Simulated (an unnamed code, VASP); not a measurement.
K2CuBr2F2: VASP beside the unnamed code

Contents of run.py:

```python
from ase import Atoms
from ase.calculators.vasp import Vasp
from ase.dft.bandgap import bandgap

atoms = Atoms(
    ['Br', 'Br', 'Cu', 'K', 'K', 'F', 'F'],
    cell=[[5.029307, 0.0, 0.0], [0.0, 5.029307, 0.0], [0.0, 0.0, 6.634863]],
    scaled_positions=[[0.5, 0.0, 0.0], [0.0, 0.5, 0.0], [0.0, 0.0, 0.0], [0.5, 0.0, 0.5], [0.0, 0.5, 0.5], [0.5, 0.5, 0.5], [0.0, 0.0, 0.5]],
    pbc=True,
)
calc = Vasp(
    directory='calc',
    xc='pbesol',
    pp='PBE',
    setups='recommended',
    prec='Accurate',
    encut=520,
    ediff=1e-07,
    ismear=0,
    sigma=0.02,
    lreal=False,
    lasph=True,
    nelm=60,
    algo='Normal',
    isif=2,
    lwave=False,
    lcharg=False,
    kpts=[5, 5, 4],
    gamma=True,
    nbands=38,
)
atoms.calc = calc

print('energy (eV):', atoms.get_potential_energy())
print('free energy (eV):', atoms.get_potential_energy(force_consistent=True))
print('forces (eV/A):')
print(atoms.get_forces())
print('stress (eV/A^3, Voigt):', atoms.get_stress())
print('Fermi level (eV):', calc.get_fermi_level())
gap, top, bottom = bandgap(calc)
print('band gap (eV):', gap, 'from (spin, k, band)', top, 'to', bottom)
```

The input input.yaml:

```yaml
crystal:
  lattice:
    - [5.029307, 0.0, 0.0]
    - [0.0, 5.029307, 0.0]
    - [0.0, 0.0, 6.634863]
  atoms:
    - { symbol: Br, position: [0.5, 0.0, 0.0] }
    - { symbol: Br, position: [0.0, 0.5, 0.0] }
    - { symbol: Cu, position: [0.0, 0.0, 0.0] }
    - { symbol: K, position: [0.5, 0.0, 0.5] }
    - { symbol: K, position: [0.0, 0.5, 0.5] }
    - { symbol: F, position: [0.5, 0.5, 0.5] }
    - { symbol: F, position: [0.0, 0.0, 0.5] }
hamiltonian:
  xc: pbesol
  pseudopotentials: { kind: paw }
kpoints:
  mp_grid: { grid: [5, 5, 4] }
scf:
  occupations: { method: gaussian, width: 0.02 }
output:
  forces: true
  stress: true
  eigenvalues: true
```

The cell comes from a database or a generator and needn't be the stable form of this composition.

Alike in both runs: task single point; functional PBEsol; k mesh 5 × 5 × 4; occupations gaussian, width 0.02 eV; no spin polarisation.

```csv
,VASP,unnamed code
version,VASP 6.6.1,unnamed code
potentials or method,"VASP PAW PBE potentials, release 64 (Br, Cu, K_sv, F)",unnamed-code PAW
plane-wave cutoff (eV),520,420
valence electrons in the cell,57,65
```

The unnamed code gave:

| Property | Result |
| --- | --- |
| gap on the k mesh at the Fermi level (eV) | none |
| pressure (GPa) | -1.2 |
| largest component of the traceless stress (GPa) | 1.60 |

**Question.** Estimate VASP's values.

**Answer.** gap on the k mesh at the Fermi level (eV): none; pressure (GPa): -1.1; largest component of the traceless stress (GPa): 1.46.

A gap of «none» marks a metal or a gap that the smearing closes. With one functional, cell and mesh, what is left measures potentials, basis and numerics. The two sets of potentials don't hold the same shells in valence.

Caveats: an odd number of electrons without spin polarisation forces a metal; a magnetic or distorted state may lie lower; the run has no spin polarisation; semilocal functionals often make such compounds metallic where correlation or magnetic order opens a gap, which also shifts bond lengths; the PAW data sets were made with another functional, which shifts forces and pressure a little (VASP); the PAW data sets come from PBE, with cores solved anew for the run's functional, which leaves a small shift of forces and pressure (unnamed code). With open d or f shells a metallic result of PBEsol can be an artefact of self-interaction; +U or a hybrid may open a gap.

Time and hardware:

|  | VASP | unnamed code |
| --- | --- | --- |
| wall time | not given | 3.9 s |
| run on | 1 core | 4 threads |
| processor | Intel Xeon Platinum 8375C (Ice Lake) | Arm Neoverse V2 |
| launch command | `python run.py` | `dft run input.yaml --threads 4 --pin off --max-ram 11264MiB --backend cpu --events-out ev --progress --plain --runs-dir out` |

Each time is that of a single run on a host shared with other jobs, which can slow it. A time includes anything else that the run computed. The unnamed code was a development build.
